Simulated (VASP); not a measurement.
A run of VASP 6.6.1 is set up as follows.

The input INCAR:

```
SYSTEM = LuSb
PREC = Accurate
ENCUT = 520
EDIFF = 1E-6
ISMEAR = -1
SIGMA = 0.05
LREAL = .FALSE.
LASPH = .TRUE.
NELM = 80
ALGO = Normal
ISIF = 2
LWAVE = .FALSE.
LCHARG = .FALSE.
GGA = PE
NBANDS = 22
```

Contents of KPOINTS:

```
regular mesh
0
G
  6 6 6
  0 0 0
```

Contents of POSCAR:

```
LuSb
1.0
    0.0000000000      3.0393308500      3.0393308500
    3.0393308500      0.0000000000      3.0393308500
    3.0393308500      3.0393308500      0.0000000000
Lu Sb
1 1
Direct
    0.0000000000      0.0000000000      0.0000000000
    0.5000000000      0.5000000000      0.5000000000
```

Potentials or basis: VASP PAW PBE potentials, release 64 (Lu, Sb).

Run with:

```bash
$ cat potpaw_PBE.64/Lu/POTCAR potpaw_PBE.64/Sb/POTCAR > POTCAR
$ mpirun -np 1 vasp_std > vasp.out
```

Question: Predict the pressure.

Answer: 0.7 GPa.

Question: Estimate the band gap on the k mesh.

Answer: None (metal or under the smearing width).

Spin-orbit coupling is left out, which matters for the levels of Lu, Sb.

The PBE single point behind this (2 atoms in its input) took 18 s of wall time on one MPI rank of Intel Xeon Platinum 8259CL (Skylake/Cascade Lake). The host was shared with other jobs, which can slow a run.
